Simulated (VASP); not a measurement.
# Sn2Pt (Fm-3m) in VASP: further runs

Aim: see how the results for Sn2Pt move with the level of theory and the settings. Levels: BLYP+D3(BJ), LDA, PBEsol+D3(BJ). Tasks: single point, relaxation of cell and atoms.

Program: VASP 6.6.1. These are calculated values, not measurements. Logs are shortened: lines on timing, memory, paths and dates and some standing lists are left out, and cuts for length are marked.

### Step 1. The cell of the first run

The structure is cubic, space group Fm-3m (No. 225). Conventional cell: a = 6.508 Å, b = 6.508 Å, c = 6.508 Å, α = 90.00°, β = 90.00°, γ = 90.00°. Within 3.7 Å of Sn (site symmetry -43m) lie 4 Pt at 2.82 Å and 6 Sn at 3.25 Å. Within 3.7 Å of Pt (site symmetry m-3m) lie 8 Sn at 2.82 Å.

### Step 2. Single point, BLYP+D3(BJ)

INCAR

```
  PREC = Accurate
  ENCUT = 500
  EDIFF = 1E-6
  ISMEAR = -1
  SIGMA = 0.1
  LREAL = False
  LASPH = True
  NELM = 120
  ALGO = Normal
  ISIF = 2
  LWAVE = False
  LCHARG = False
  GGA = B5
  ALDAX = 1.0
  AGGAX = 1.0
  AGGAC = 1.0
  ALDAC = 0.0
  IVDW = 12
  VDW_S6 = 1.0
  VDW_S8 = 2.6996
  VDW_A1 = 0.4298
  VDW_A2 = 4.2359
  NBANDS = 26
  GGA_COMPAT = False
```

KPOINTS

```
regular mesh
0
Gamma
  7 7 7
```

POSCAR

```
Sn2Pt
1.0
    4.6018774651      0.0000000000      0.0000000000
    2.3009387326      3.9853427899      0.0000000000
    2.3009387326      1.3284475966      3.7574172161
Sn Pt
2 1
Direct
    0.2500000000      0.2500000000      0.2500000000
    0.7500000000      0.7500000000      0.7500000000
    0.0000000000      0.0000000000      0.0000000000
```

Potentials or basis: VASP PAW PBE potentials, release 64 (Sn_d, Pt).

Launch:

```bash
> cat potpaw_PBE.64/Sn_d/POTCAR potpaw_PBE.64/Pt/POTCAR > POTCAR
> mpirun -np 1 vasp_std > vasp.out
```

OUTCAR:

```text
PREC = Accurate
   ENCUT = 500
   EDIFF = 1E-6
   ISMEAR = -1
   LREAL = False
   LASPH = True
   NELM = 120
   ISIF = 2
   GGA = B5
   IVDW = 12
 IVDW          = 12

 ion  position               nearest neighbor table
   1  0.250  0.250  0.250-   3 2.82   3 2.82   3 2.82   3 2.82   2 3.25   2 3.25   2 3.25   2 3.25
                             2 3.25   2 3.25
   2  0.750  0.750  0.750-   3 2.82   3 2.82   3 2.82   3 2.82   1 3.25   1 3.25   1 3.25   1 3.25
                             1 3.25   1 3.25
   3  0.000  0.000  0.000-   2 2.82   1 2.82   1 2.82   2 2.82   1 2.82   2 2.82   1 2.82   2 2.82

  LATTYP: Found a face centered cubic cell.
 ALAT       =     6.5080375236

  Lattice vectors:

 A1 = (   4.6018774651,   0.0000000000,   0.0000000000)
 A2 = (   2.3009387326,   3.9853427899,   0.0000000000)
 A3 = (   2.3009387326,   1.3284475966,   3.7574172161)

Analysis of symmetry for initial positions (statically):
=====================================================================
 Subroutine PRICEL returns:
 Original cell was already a primitive cell.

 Routine SETGRP: Setting up the symmetry group for a
 face centered cubic supercell.

 Subroutine GETGRP returns: Found 48 space group operations
 (whereof 48 operations were pure point group operations)
 out of a pool of 48 trial point group operations.

The static configuration has the point symmetry O_h .

Analysis of symmetry for dynamics (positions and initial velocities):
=====================================================================
 Subroutine PRICEL returns:
 Original cell was already a primitive cell.

 Routine SETGRP: Setting up the symmetry group for a
 face centered cubic supercell.

 Subroutine GETGRP returns: Found 48 space group operations
 (whereof 48 operations were pure point group operations)
 out of a pool of 48 trial point group operations.

The dynamic configuration has the point symmetry O_h .

 Subroutine INISYM returns: Found 48 space group operations
 (whereof 48 operations are pure point group operations),
 and found     1 'primitive' translations

----------------------------------------------------------------------------------------

                                     Primitive cell

  volume of cell :      68.9113

  direct lattice vectors                    reciprocal lattice vectors
     4.601877465  0.000000000  0.000000000     0.217302613 -0.125459722 -0.088713420
     2.300938733  3.985342790  0.000000000     0.000000000  0.250919445 -0.088713420
[... 80 lines left out ...]
   ENCUT  =  500.0 eV  36.75 Ry    6.06 a.u.   8.39  8.39  8.39*2*pi/ulx,y,z
   NELM   =    120;   NELMIN=  2; NELMDL= -5     # of ELM steps
   EDIFF  = 0.1E-05   stopping-criterion for ELM
   LREAL  =      F    real-space projection
   EDIFFG = 0.1E-04   stopping-criterion for IOM
   NSW    =      0    number of steps for IOM
   IBRION =     -1    ionic relax: 0-MD 1-quasi-New 2-CG
   NFREE  =      0    steps in history (QN), initial steepest desc. (CG)
   ISIF   =      2    stress and relaxation
   ISYM   =      2    0-nonsym 1-usesym 2-fastsym
   POTIM  = 0.5000    time-step for ionic-motion
   TEBEG  =    0.0;   TEEND  =   0.0 temperature during run
   PSTRESS=    0.0 pullay stress
   NELECT =      38.0000    total number of electrons
   NUPDOWN=      -1.0000    fix difference up-down
   EMIN   =  10.00;   EMAX   =-10.00  energy-range for DOS
   EFERMI =   0.00;   METHOD = LEGACY
   ISMEAR =    -1;   SIGMA  =   0.10  broadening in eV -4-tet -1-fermi 0-gaus
   EFERMI_NEDOS =   21; number of points for ismear=-14 and -15
   IALGO  =     38    algorithm
   IMIX   =      4    mixing-type and parameters
     AMIX     =   0.40;   BMIX     =  1.00
     AMIX_MAG =   1.60;   BMIX_MAG =  1.00
  volume/ion in A,a.u.               =      22.97       155.01
  Fermi-wavevector in a.u.,A,eV,Ry     =   1.342474  2.536909 24.520926  1.802237
  Thomas-Fermi vector in A             =   2.470625
   LORBIT       =      0    0 simple, 1 ext, 2 COOP (PROOUT), +10 PAW based schemes
   GGA     = B5    functional components
   LHFCALC =     F    Hartree Fock is set to
   AEXX    =    0.0000 exact exchange contribution
   IVDW    =    12    specifies the selected vdW correction
   LEPSILON=     F    determine dielectric tensor
   LRPA    =     F    only Hartree local field effects (RPA)
 non-spin polarized calculation
  energy-cutoff  :      500.00
  volume of cell :       68.91
 maximum number of plane-waves:      1807
 NGX is ok and might be reduce to    36
   NGX = 17   NGY = 17   NGZ = 17

 number of electron      37.9999996 magnetization

 Free energy of the ion-electron system (eV)
  ---------------------------------------------------
  ext. energy  EPLUGINS =         0.00000000
  ---------------------------------------------------
  free energy    TOTEN  =       -12.31853967 eV

  energy without entropy =      -12.27703706  energy(sigma->0) =      -12.29778836

 E-fermi :   9.6569     XC(G=0): -10.2794

 val. band max:        9.3323068427   @ k =  -0.4286   0.4286  -0.0000
 cond. band min:       9.6757945676   @ k =  -0.2857   0.1429   0.0000
 fundamental gap:      0.3434877248
 Fermi energy:         9.6569117457

 k-point     1 :       0.0000    0.0000    0.0000
  band No.  band energies     occupation
      1     -12.3146      2.00000
      2     -12.3146      2.00000
      3     -12.2228      2.00000
      4     -12.2228      2.00000
      5     -12.2228      2.00000
      6     -12.0958      2.00000
[... 569 lines left out ...]
     25      16.8688      0.00000
     26      19.1814      0.00000

------------------------ aborting loop because EDIFF is reached ----------------------------------------

 Edisp (eV)   -3.34725

 E8    (eV) :    -2.5521

  FORCE on cell =-STRESS in cart. coord.  units (eV):
  Direction    XX          YY          ZZ          XY          YZ          ZX
  --------------------------------------------------------------------------------------
  -------------------------------------------------------------------------------------
  Total       0.11616     0.11616     0.11616     0.00000    -0.00000     0.00000
  in kB       2.70076     2.70076     2.70076     0.00000    -0.00000     0.00000
  external pressure =        2.70 kB  Pullay stress =        0.00 kB

 VOLUME and BASIS-vectors are now :
 -----------------------------------------------------------------------------
  energy-cutoff  :      500.00
  volume of cell :       68.91
      direct lattice vectors                 reciprocal lattice vectors
     4.601877465  0.000000000  0.000000000     0.217302613 -0.125459722 -0.088713420
     2.300938733  3.985342790  0.000000000     0.000000000  0.250919445 -0.088713420
     2.300938733  1.328447597  3.757417216     0.000000000  0.000000000  0.266140261

 POSITION                                       TOTAL-FORCE (eV/Angst)
 -----------------------------------------------------------------------------------
      2.30094      1.32845      0.93935        -0.000000     -0.000000      0.000000
      6.90282      3.98534      2.81806         0.000000      0.000000     -0.000000
      0.00000      0.00000      0.00000         0.000000     -0.000000     -0.000000
 -----------------------------------------------------------------------------------
    total drift:                                0.000000      0.000000      0.000000

  FREE ENERGIE OF THE ION-ELECTRON SYSTEM (eV)
  ---------------------------------------------------
  free  energy   TOTEN  =       -15.6657861154 eV

  energy  without entropy=      -15.6242835122  energy(sigma->0) =      -15.64503481
```

OSZICAR:

```text
N       E                     dE             d eps       ncg     rms          rms(c)
DAV:   1     0.340093581246E+03    0.34009E+03   -0.18518E+04  1108   0.217E+03
DAV:   2     0.275670706439E+02   -0.31253E+03   -0.30356E+03  1064   0.511E+02
DAV:   3    -0.113499302197E+02   -0.38917E+02   -0.38197E+02  1232   0.156E+02
DAV:   4    -0.126707780208E+02   -0.13208E+01   -0.13156E+01  1230   0.308E+01
DAV:   5    -0.127123203689E+02   -0.41542E-01   -0.41539E-01  1430   0.538E+00    0.749E+00
DAV:   6    -0.124235183543E+02    0.28880E+00   -0.11971E+00  1116   0.740E+00    0.318E+00
DAV:   7    -0.123436089674E+02    0.79909E-01   -0.16247E-01  1322   0.374E+00    0.206E+00
DAV:   8    -0.123184979610E+02    0.25111E-01   -0.60531E-02  1160   0.194E+00    0.242E-01
DAV:   9    -0.123184094046E+02    0.88556E-04   -0.58604E-03  1314   0.881E-01    0.146E-01
DAV:  10    -0.123185229786E+02   -0.11357E-03   -0.89056E-04  1268   0.226E-01    0.388E-02
DAV:  11    -0.123185407869E+02   -0.17808E-04   -0.55052E-05  1132   0.692E-02    0.792E-03
DAV:  12    -0.123185401890E+02    0.59787E-06   -0.10374E-05  1252   0.359E-02    0.570E-03
DAV:  13    -0.123185396662E+02    0.52285E-06   -0.97146E-07   822   0.603E-03
   1 F= -.15665786E+02 E0= -.15645035E+02  d E =-.415026E-01
```

It used 46 s of CPU time on 1 thread of Intel(R) Xeon(R) Platinum 8488C (Sapphire Rapids) (shared host).

What came out:

```yaml
Free_energy: -15.6658 eV
Pressure: 0.3 GPa
Band_gap_on_the_k_mesh: zero (bands 19 and 20 overlap by 3.56 eV)
Dispersion_energy_per_atom: -1.116 eV
```

Caveat: the PAW data sets were made with another functional, which shifts forces and pressure a little; spin-orbit coupling is left out, which moves the levels of the heavy elements.

### Step 3. Relaxation of cell and atoms, LDA

This run uses another cell than the first one, of 22.10 Å³/atom.

INCAR

```
SYSTEM = Sn2Pt
PREC     = Accurate       ! precision mode
ENCUT    = 500            ! plane-wave cutoff, eV
EDIFF    = 1E-7           ! SCF threshold, eV
ISMEAR   = -1             ! smearing method
SIGMA    = 0.1            ! smearing width, eV
LREAL    = .False.        ! projectors in reciprocal space
LASPH    = .True.         ! aspherical terms in the spheres
NELM     = 120            ! most SCF steps
ALGO     = Normal         ! electronic algorithm
ISIF     = 3              ! what is computed and relaxed
LWAVE    = .False.        ! write WAVECAR
LCHARG   = .False.        ! write CHGCAR
GGA      = CA             ! functional
IBRION   = 2              ! ionic algorithm
NSW      = 100            ! ionic steps
EDIFFG   = -0.03          ! ionic threshold
GGA_COMPAT= .False.      
NELMIN   = 4
```

KPOINTS

```
regular mesh
0
Gamma
  7 7 7
  0 0 0
```

POSCAR

```
Sn2Pt
1.0
    4.5431610000      0.0000000000      0.0000000000
    2.2715805000      3.9344928395      0.0000000000
    2.2715805000      1.3114976132      3.7094754231
Sn Pt
2 1
Direct
    0.2500000000      0.2500000000      0.2500000000
    0.7500000000      0.7500000000      0.7500000000
    0.0000000000      0.0000000000      0.0000000000
```

Potentials or basis: VASP PAW LDA potentials, release 64 (Sn_d, Pt).

Launch:

```bash
> cat potpaw_LDA.64/Sn_d/POTCAR potpaw_LDA.64/Pt/POTCAR > POTCAR
> mpirun -np 1 vasp_std > vasp.out
```

OUTCAR:

```text
SYSTEM = Sn2Pt
   PREC = Accurate
   ENCUT = 500
   EDIFF = 1E-7
   ISMEAR = -1
   LREAL = .False.
   LASPH = .True.
   NELM = 120
   ISIF = 3
   GGA = CA
   IBRION = 2
   NSW = 100
   EDIFFG = -0.03
   NELMIN = 4

 ion  position               nearest neighbor table
   1  0.250  0.250  0.250-   3 2.78   3 2.78   3 2.78   3 2.78   2 3.21   2 3.21   2 3.21   2 3.21
                             2 3.21   2 3.21
   2  0.750  0.750  0.750-   3 2.78   3 2.78   3 2.78   3 2.78   1 3.21   1 3.21   1 3.21   1 3.21
                             1 3.21   1 3.21
   3  0.000  0.000  0.000-   2 2.78   1 2.78   2 2.78   1 2.78   2 2.78   2 2.78   1 2.78   1 2.78

  LATTYP: Found a face centered cubic cell.
 ALAT       =     6.4249999023

  Lattice vectors:

 A1 = (   4.5431610000,   0.0000000000,   0.0000000000)
 A2 = (   2.2715805000,   3.9344928395,   0.0000000000)
 A3 = (   2.2715805000,   1.3114976132,   3.7094754231)

Analysis of symmetry for initial positions (statically):
=====================================================================
 Subroutine PRICEL returns:
 Original cell was already a primitive cell.

 Routine SETGRP: Setting up the symmetry group for a
 face centered cubic supercell.

 Subroutine GETGRP returns: Found 48 space group operations
[... 153 lines left out ...]
--------------------------------------- Ionic step        1  -------------------------------------------

 number of electron      38.0000013 magnetization

 Free energy of the ion-electron system (eV)
  ---------------------------------------------------
  ext. energy  EPLUGINS =         0.00000000
  ---------------------------------------------------
  free energy    TOTEN  =       -17.89253447 eV

  energy without entropy =      -17.85308928  energy(sigma->0) =      -17.87281187

------------------------ aborting loop because EDIFF is reached ----------------------------------------

  FORCE on cell =-STRESS in cart. coord.  units (eV):
  Direction    XX          YY          ZZ          XY          YZ          ZX
  --------------------------------------------------------------------------------------
  -------------------------------------------------------------------------------------
  Total       -0.2507270     -0.2507270     -0.2507270     -0.0000000     -0.0000000     -0.0000000
  in kB       -6.0583223     -6.0583223     -6.0583223     -0.0000000     -0.0000000     -0.0000000
  external PRESSURE =      -6.0583223 kB  Pullay stress =       0.0000000 kB
[... 61 lines left out ...]
--------------------------------------- Ionic step        3  -------------------------------------------

 number of electron      38.0000012 magnetization

 Free energy of the ion-electron system (eV)
  ---------------------------------------------------
  ext. energy  EPLUGINS =         0.00000000
  ---------------------------------------------------
  free energy    TOTEN  =       -17.89319203 eV

  energy without entropy =      -17.85385595  energy(sigma->0) =      -17.87352399

 E-fermi :   9.4997     XC(G=0): -11.3966

 val. band max:        9.4553267618   @ k =  -0.2857   0.1429  -0.0000
 cond. band min:       9.5625008018   @ k =   0.1429  -0.0000  -0.0000
 fundamental gap:      0.1071740400
 Fermi energy:         9.4996831672

 k-point     1 :       0.0000    0.0000    0.0000
  band No.  band energies     occupation
      1     -12.3982      2.00000
      2     -12.3982      2.00000
      3     -12.2929      2.00000
      4     -12.2929      2.00000
      5     -12.2929      2.00000
      6     -12.1433      2.00000
[... 539 lines left out ...]
  FREE ENERGIE OF THE ION-ELECTRON SYSTEM (eV)
  ---------------------------------------------------
  free  energy   TOTEN  =       -17.8931920301 eV

  energy  without entropy=      -17.8538559528  energy(sigma->0) =      -17.87352399

 reached required accuracy - stopping structural energy minimisation
```

OSZICAR:

```text
N       E                     dE             d eps       ncg     rms          rms(c)
DAV:   1     0.341768889575E+03    0.34177E+03   -0.19208E+04   927   0.246E+03
DAV:   2     0.193152411096E+02   -0.32245E+03   -0.31637E+03   948   0.553E+02
DAV:   3    -0.172486494012E+02   -0.36564E+02   -0.36298E+02  1102   0.168E+02
DAV:   4    -0.183474211644E+02   -0.10988E+01   -0.10966E+01  1039   0.326E+01
[... 26 lines left out ...]
DAV:   4    -0.178932456760E+02    0.71665E-03   -0.19683E-03  1205   0.637E-01    0.293E-02
DAV:   5    -0.178931997335E+02    0.45942E-04   -0.14699E-04  1101   0.143E-01    0.169E-02
DAV:   6    -0.178931927434E+02    0.69900E-05   -0.10988E-05  1167   0.281E-02    0.769E-03
DAV:   7    -0.178931920627E+02    0.68073E-06   -0.16684E-06  1145   0.112E-02    0.154E-03
DAV:   8    -0.178931920301E+02    0.32545E-07   -0.20233E-07   667   0.349E-03
   3 F= -.17893192E+02 E0= -.17873524E+02  d E =-.657565E-03
```

It used 62 s of CPU time on 1 thread of Intel(R) Xeon(R) Platinum 8488C (Sapphire Rapids), with other jobs on the host.

Results:

| Quantity | Value |
| --- | --- |
| Free energy | -17.8932 eV |
| Relaxed volume | 21.99 Å³/atom |
| Relaxed cell | a = 4.535 Å, b = 4.535 Å, c = 4.535 Å, α = 60.00°, β = 60.00°, γ = 60.00° |
| Space group after relaxing (to 0.1 Å) | Fm-3m (No. 225) |
| Energy gained by relaxing | 0.2 meV/atom |
| Ionic steps | 3 |
| Pressure after relaxing | 0.0 GPa |
| Band gap on the k mesh | zero (bands 19 and 20 overlap by 3.49 eV) |

Step by step:
```csv
step,energy change (eV),largest force (eV/Å),pressure (GPa),volume (Å³)
1,0.0000,0.0000,-0.61,66.31
2,0.0005,0.0000,0.79,65.51
3,-0.0007,0.0000,-0.01,65.96
```

Final structure:
```
Sn Pt
1.0
     4.53522    0.00000    0.00000
     2.26761    3.92762    0.00000
     2.26761    1.30921    3.70299
Sn Pt
2 1
Cartesian
  2.2676 1.3092 0.9257
  6.8028 3.9276 2.7772
  0.0000 0.0000 0.0000
```

Caveat: spin-orbit coupling is left out, which moves the levels of the heavy elements. LDA usually gives volumes a few per cent too small.

### Step 4. Relaxation of cell and atoms, BLYP+D3(BJ)

This run uses another cell than the first one, of 22.10 Å³/atom.

INCAR

```
PREC     = Accurate       # precision mode
ENCUT    = 500            # plane-wave cutoff, eV
EDIFF    = 1E-7           # SCF threshold, eV
ISMEAR   = -1             # smearing method
SIGMA    = 0.1            # smearing width, eV
LREAL    = F              # projectors in reciprocal space
LASPH    = T              # aspherical terms in the spheres
NELM     = 120            # most SCF steps
ALGO     = Normal         # electronic algorithm
ISIF     = 3              # what is computed and relaxed
LWAVE    = F              # write WAVECAR
LCHARG   = F              # write CHGCAR
GGA      = B5             # functional
ALDAX    = 1.0          
AGGAX    = 1.0          
AGGAC    = 1.0          
ALDAC    = 0.0          
IVDW     = 12             # dispersion correction
VDW_S6   = 1.0          
VDW_S8   = 2.6996       
VDW_A1   = 0.4298       
VDW_A2   = 4.2359       
IBRION   = 2              # ionic algorithm
NSW      = 100            # ionic steps
EDIFFG   = -0.03          # ionic threshold
GGA_COMPAT= F            
NELMIN   = 4
```

KPOINTS

```
Automatic mesh
0
Gamma
  7 7 7
```

POSCAR is that of step 3.

Potentials or basis: VASP PAW PBE potentials, release 64 (Sn_d, Pt).

Launch:

```bash
> cat potpaw_PBE.64/Sn_d/POTCAR potpaw_PBE.64/Pt/POTCAR > POTCAR
> mpirun -np 1 vasp_std > vasp.out
```

It used 150 s of CPU time on 1 thread of Intel(R) Xeon(R) Platinum 8488C (Sapphire Rapids) (shared host).

The run converged. Its results:

| Item | Value |
| --- | --- |
| Free energy | -15.6646 eV |
| Relaxed volume | 23.05 Å³/atom |
| Relaxed cell | a = 4.607 Å, b = 4.607 Å, c = 4.607 Å, α = 60.00°, β = 60.00°, γ = 60.00° |
| Space group after relaxing (to 0.1 Å) | Fm-3m (No. 225) |
| Energy gained by relaxing | 12.4 meV/atom |
| Ionic steps | 3 |
| Pressure after relaxing | 0.0 GPa |
| Band gap on the k mesh | zero (bands 19 and 20 overlap by 3.56 eV) |
| Dispersion energy per atom | -1.112 eV |

Step by step:
```csv
step,energy change (eV),largest force (eV/Å),pressure (GPa),volume (Å³)
1,0.0000,0.0000,4.45,66.31
2,0.0042,0.0000,-3.87,72.38
3,-0.0373,0.0000,-0.04,69.14
```

Final structure:
```
Sn Pt
1.0
     4.60694    0.00000    0.00000
     2.30347    3.98973    0.00000
     2.30347    1.32991    3.76155
Sn Pt
2 1
Cartesian
  2.3035 1.3299 0.9404
  6.9104 3.9897 2.8212
  0.0000 0.0000 0.0000
```

Levels at points of the mesh, in eV from the Fermi level:
```tsv
k point	band 15	band 16	band 17	band 18	band 19	band 20	band 21	band 22	band 23
(0.00, 0.00, 0.00)	-3.51	-3.51	-3.34	2.27	2.27	2.27	2.65	2.65	2.65
```

Caveat: the PAW data sets were made with another functional, which shifts forces and pressure a little; spin-orbit coupling is left out, which moves the levels of the heavy elements.

(Part 1 of 2 ends here.)
